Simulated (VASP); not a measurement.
TmCd, 4 atoms in the cell. The structure is cubic, space group Pm-3m (No. 221). Conventional cell: a = 3.638 Å, b = 3.638 Å, c = 3.638 Å, α = 90.00°, β = 90.00°, γ = 90.00°. Cd (site symmetry m-3m) has 8 Tm at 3.15 Å as nearest neighbours. Tm (site symmetry m-3m) has 8 Cd at 3.15 Å as nearest neighbours. 

```yaml
Program: VASP 6.6.1
Task: single point
Functional: PBE
Potentials_or_basis: VASP PAW PBE potentials, release 64 (Cd, Tm)
Cutoff: 520 eV
k_mesh: 7 × 4 × 7
Occupations: fermi-dirac, width 0.1 eV
Spin: no spin polarisation
Dipole_correction: no
Further_INCAR_settings: ALGO = Fast; EDIFF = 1e-06; NBANDS = 43
```

Potentials or basis: VASP PAW PBE potentials, release 64 (Cd, Tm).

Command:

```sh
$ cat potpaw_PBE.64/Cd/POTCAR potpaw_PBE.64/Tm/POTCAR > POTCAR
$ mpirun -np 1 vasp_std > vasp.out
```

Hardware: 1 thread of Intel(R) Xeon(R) Platinum 8375C CPU @ 2.90GHz (Ice Lake), with other jobs on the host.

**Question.** How long does it take, and how much memory?

**Answer.** Wall time 16 min on 1 thread of Intel(R) Xeon(R) Platinum 8375C CPU @ 2.90GHz (Ice Lake) (shared host), peak memory 0.28 GiB. Counts: scf iterations 51, k points 30.
